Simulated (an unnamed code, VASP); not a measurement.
# CaHg2 in two plane-wave programs, part 2 of 2

Wanted: the spread between two codes on one cell, functional and k mesh. The cell is taken from a series of runs on this material, whose earlier steps may have relaxed, scaled, displaced or heated it; both programs get it as it stands.

VASP 6.6.1 and the unnamed code.

So far: Set-up; the unnamed code: relaxation of cell and atoms, PBEsol; VASP: relaxation of cell and atoms, PBEsol.

## Step 3: VASP: relaxation of cell and atoms, PBEsol (continued)

Level of this step: VASP Kohn-Sham DFT of a periodic cell, PBEsol, VASP PAW PBE potentials, recommended; plane waves and PAW (Ca_sv, Hg) (VASP).

Numbers of over 12 decimals in the logs are rounded to 6 here.

From OUTCAR (step 3):

```text
 ion  position               nearest neighbor table
   1  0.000  0.000  0.000-   2 3.37   3 3.37   2 3.37   3 3.37   3 3.37   3 3.37   2 3.37   2 3.37
                             3 3.37   3 3.37   2 3.37   2 3.37
   2  0.333  0.667  0.500-   3 2.86   3 2.86   3 2.86   1 3.37   1 3.37   1 3.37   1 3.37   1 3.37
                             1 3.37
   3  0.667  0.333  0.500-   2 2.86   2 2.86   2 2.86   1 3.37   1 3.37   1 3.37   1 3.37   1 3.37
                             1 3.37

----------------------------------------------------------------------------------------

  volume of cell :      76.0065

  direct lattice vectors                    reciprocal lattice vectors
     4.950048031  0.000000000  0.000000000     0.202018242  0.116635286  0.000000000
    -2.475024016  4.286867345  0.000000000     0.000000000  0.233270573  0.000000000
     0.000000000  0.000000000  3.581798170     0.000000000  0.000000000  0.279189377

 Following reciprocal coordinates:
            Coordinates               Weight
  0.000000  0.000000  0.000000      1.000000
  0.111111 -0.000000  0.000000      6.000000
  0.222222  0.000000  0.000000      6.000000
  0.333333  0.000000  0.000000      6.000000
  0.444444  0.000000  0.000000      6.000000
  0.111111  0.111111  0.000000      6.000000
  0.222222  0.111111  0.000000     12.000000
  0.333333  0.111111  0.000000     12.000000
  0.444444  0.111111  0.000000      6.000000
  0.222222  0.222222  0.000000      6.000000
  0.333333  0.222222  0.000000     12.000000
  0.333333  0.333333  0.000000      2.000000
  0.000000  0.000000  0.125000      2.000000
  0.111111 -0.000000  0.125000     12.000000
  0.222222  0.000000  0.125000     12.000000
  0.333333  0.000000  0.125000     12.000000
  0.444444  0.000000  0.125000     12.000000
  0.111111  0.111111  0.125000     12.000000
  0.222222  0.111111  0.125000     24.000000
  0.333333  0.111111  0.125000     24.000000
[...]
6      -4.5196      2.00000
      7      -4.4960      2.00000
      8      -4.1646      2.00000
      9      -4.1040      2.00000
     10      -4.0273      2.00000
     11      -3.7432      2.00000
     12      -3.4725      2.00000
     13      -3.4498      2.00000
     14      -3.3331      2.00000
     15      -3.2619      2.00000
     16       1.0256      2.00000
     17       3.3171      1.00576
     18       4.5422      0.00000
     19       5.6548      0.00000
     20       6.5626      0.00000
     21       6.7490      0.00000

 k-point    16 :       0.3333    0.0000    0.1250
  band No.  band energies     occupation
      1     -37.9188      2.00000
      2     -19.0209      2.00000
      3     -19.0119      2.00000
      4     -18.9637      2.00000
      5      -4.8736      2.00000
      6      -4.6174      2.00000
      7      -4.6083      2.00000
      8      -4.1380      2.00000
      9      -4.0530      2.00000
     10      -3.9665      2.00000
     11      -3.7885      2.00000
     12      -3.4209      2.00000
     13      -3.2417      2.00000
     14      -3.1961      2.00000
     15      -3.0117      2.00000
     16      -0.2276      2.00000
     17       3.0487      1.99986
     18       4.2463      0.00000
     19       5.7561      0.00000
     20       6.5151      0.00000
     21       6.7055      0.00000

 k-point    17 :       0.4444    0.0000    0.1250
  band No.  band energies     occupation
      1     -37.9187      2.00000
      2     -19.0239      2.00000
      3     -19.0124      2.00000
      4     -18.9636      2.00000
      5      -4.8997      2.00000
      6      -4.6795      2.00000
      7      -4.5617      2.00000
      8      -4.1587      2.00000
      9      -4.0056      2.00000
     10      -3.8816      2.00000
     11      -3.8282      2.00000
     12      -3.4554      2.00000
     13      -3.2084      2.00000
     14      -3.0645      2.00000
     15      -2.3310      2.00000
     16      -1.3605      2.00000
     17       2.8691      2.00000
     18       4.0417      0.00000
     19       5.9933      0.00000
     20       6.3517      0.00000
     21       6.4999      0.00000

 k-point    18 :       0.1111    0.1111    0.1250
  band No.  band energies     occupation
      1     -37.9190      2.00000
      2     -19.0148      2.00000
      3     -19.0111      2.00000
      4     -18.9639      2.00000
      5      -5.0566      2.00000
      6      -4.4986      2.00000
      7      -4.4270      2.00000
      8      -4.1966      2.00000
      9      -4.0951      2.00000
     10      -4.0341      2.00000
     11      -3.7183      2.00000
     12      -3.6001      2.00000
     13      -3.4750      2.00000
     14      -3.3383      2.00000
     15      -3.2703      2.00000
     16       1.4136      2.00000
     17       3.2099      1.87264
     18       4.7701      0.00000
     19       5.8907      0.00000
     20       6.0448      0.00000
     21       6.7149      0.00000

 [... further k-points ...]

------------------------ aborting loop because EDIFF is reached ----------------------------------------

  FORCE on cell =-STRESS in cart. coord.  units (eV):
  Direction    XX          YY          ZZ          XY          YZ          ZX
  --------------------------------------------------------------------------------------
  augment    97.77945    97.77945    98.52361     0.00000     0.00000     0.00000
  -------------------------------------------------------------------------------------
  Total        0.0087999      0.0087999     -0.0130886      0.0000000      0.0000000      0.0000000
  in kB        0.1919939      0.1919939     -0.2855642      0.0000000      0.0000000      0.0000000
  external PRESSURE =       0.0328079 kB  Pullay stress =       0.0000000 kB

 VOLUME and BASIS-vectors are now :
 -----------------------------------------------------------------------------
  energy-cutoff  :      600.00
  volume of cell :       73.43
      direct lattice vectors                 reciprocal lattice vectors
     4.915625145 -0.000000000  0.000000000     0.203432925  0.117452054  0.000000000
    -2.457812573  4.257056251  0.000000000     0.000000000  0.234904108  0.000000000
     0.000000000 -0.000000000  3.509227483    -0.000000000 -0.000000000  0.284963002

 POSITION                                       TOTAL-FORCE (eV/Angst)
 -----------------------------------------------------------------------------------
      0.00000      0.00000      0.00000         0.000000      0.000000      0.000000
     -0.00000      2.83804      1.75461         0.000000      0.000000     -0.000000
      2.45781      1.41902      1.75461        -0.000000     -0.000000      0.000000
 -----------------------------------------------------------------------------------
    total drift:                                0.000000     -0.000000      0.000000

  FREE ENERGIE OF THE ION-ELECTRON SYSTEM (eV)
  ---------------------------------------------------
  free  energy   TOTEN  =        -4.9105172955 eV

  energy  without entropy=       -4.9043699593  energy(sigma->0) =       -4.90744363

 reached required accuracy - stopping structural energy minimisation

[... 6 further parts left out ...]
```

CONTCAR:

```
CaHg2
   1.00000000000000
     4.9156251452695159   -0.0000000000000000    0.0000000000000000
    -2.4578125726347579    4.2570562513120445    0.0000000000000000
     0.0000000000000000   -0.0000000000000000    3.5092274830301156
  Ca              Hg
     1     2
Direct
     0.0000000000000000    0.0000000000000000    0.0000000000000000
     0.3333333300000021    0.6666666699999979    0.5000000000000000
     0.6666666699999979    0.3333333300000021    0.5000000000000000
```

## Step 4: Comparison

Known differences besides the potentials themselves: the data sets hold 50 valence electrons in the unnamed code (on its PAW soft_1 files) and 34 in VASP; the cutoff is 420 eV in the unnamed code and 600 eV in VASP; the unnamed code makes its cores anew for this functional, VASP keeps those of its PBE data sets; the unnamed code adds a Pulay correction to the stress that steers its cell, VASP none. Total energies have different zeros and are not compared.

The two programs side by side:

```
                                         quantity  unnamed  VASP  difference
                                      volume (Å³)   72.93  73.43     -0.68 %
edge a after relaxation, in the typed setting (Å)   4.904  4.916     -0.23 %
edge c after relaxation, in the typed setting (Å)   3.501  3.509     -0.23 %
```

## Step 5: Summary of results

| Item | Value |
| --- | --- |
| difference in volume (relaxation of cell and atoms, PBEsol) | -0.68 % |

In words: The difference in volume is -0.68 % (relaxation of cell and atoms, PBEsol), within the 1.2 % picked in this series as the mark of a large difference, as far as the stopping tolerances let one tell. The data sets hold unlike numbers of valence electrons (50 in the unnamed code and 34 in VASP), so part of the differences may come from the potentials. How closely two codes agree says nothing of how well the functional describes the real material.

Measured cost of the runs behind these results (cell relaxation, PBEsol, CaHg2, 3 atoms, k-mesh 9×9×8), on shared hosts:

| program | cutoff | hardware | wall time |
| --- | --- | --- | --- |
| VASP | 600 eV | 1 MPI rank of an x86-64 processor (model not recorded) | not given |
| unnamed code | 420 eV | 4 threads of Intel Xeon Platinum 8375C at 2.90GHz (Ice Lake) | 6.1 s |

[Lines on the potential files, build, host, timing and source positions are cut from VASP's logs without a mark.]

[Logs are printed without paths, hosts, clocks, repeated set-up lines and the standing remarks that a program may print on its own settings, such as how far it seeks lower states.]

[Hosts, paths, dates, database ids (printed as entryN), source tags and the programs' standing remarks are cut or masked in the printed files.]

[VASP runs that did not converge can be left out without a line of their own.]
